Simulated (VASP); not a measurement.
A run of VASP 6.6.1 is set up as follows.

Contents of INCAR:

```
SYSTEM = TlPd3
PREC = Accurate ; ENCUT = 500
EDIFF = 1E-6 ; ISMEAR = -1
SIGMA = 0.05 ; LREAL = .False.
LASPH = .True. ; NELM = 120
ALGO = Normal ; ISIF = 2
LWAVE = .False. ; LCHARG = .False.
GGA = PS ; NBANDS = 30
GGA_COMPAT = .False.
```

Contents of KPOINTS:

```
Automatic mesh
0
Gamma
  6 6 6
  0 0 0
```

File POSCAR:

```
TlPd3
1.0
    4.0020960162      0.0000000000      0.0000000000
    0.0000000000      4.0066118182      0.0000000000
    0.0000000000      0.0000000000      4.0195672126
Tl Pd
1 3
Direct
    0.0000000000      0.0000000000      0.0000000000
    0.5000000000      0.5000000000      0.0000000000
    0.5000000000      0.0000000000      0.5000000000
    0.0000000000      0.5000000000      0.5000000000
```

Potentials or basis: VASP PAW PBE potentials, release 64 (Tl_d, Pd).

Launch:

```console
$ cat potpaw_PBE.64/Tl_d/POTCAR potpaw_PBE.64/Pd/POTCAR > POTCAR
$ mpirun -np 1 vasp_std > vasp.out
```

Estimate the pressure.

0.1 GPa.

What does it give for the band gap on the k mesh?

Zero (an odd number of electrons rules out a gap without spin polarisation).

Stress tensor (GPa, compression positive):
```
0.12 0.00 0.00
0.00 0.10 0.00
0.00 0.00 0.00
```

Caveat: the PAW data sets were made with another functional, which shifts forces and pressure a little; spin-orbit coupling is left out, which moves the levels of the heavy elements.

Timing: the PBEsol single point behind this (4 atoms in its input) needed 67 s of wall time on one MPI rank of Intel Xeon 8481C. The host was shared with other jobs, which can slow a run.
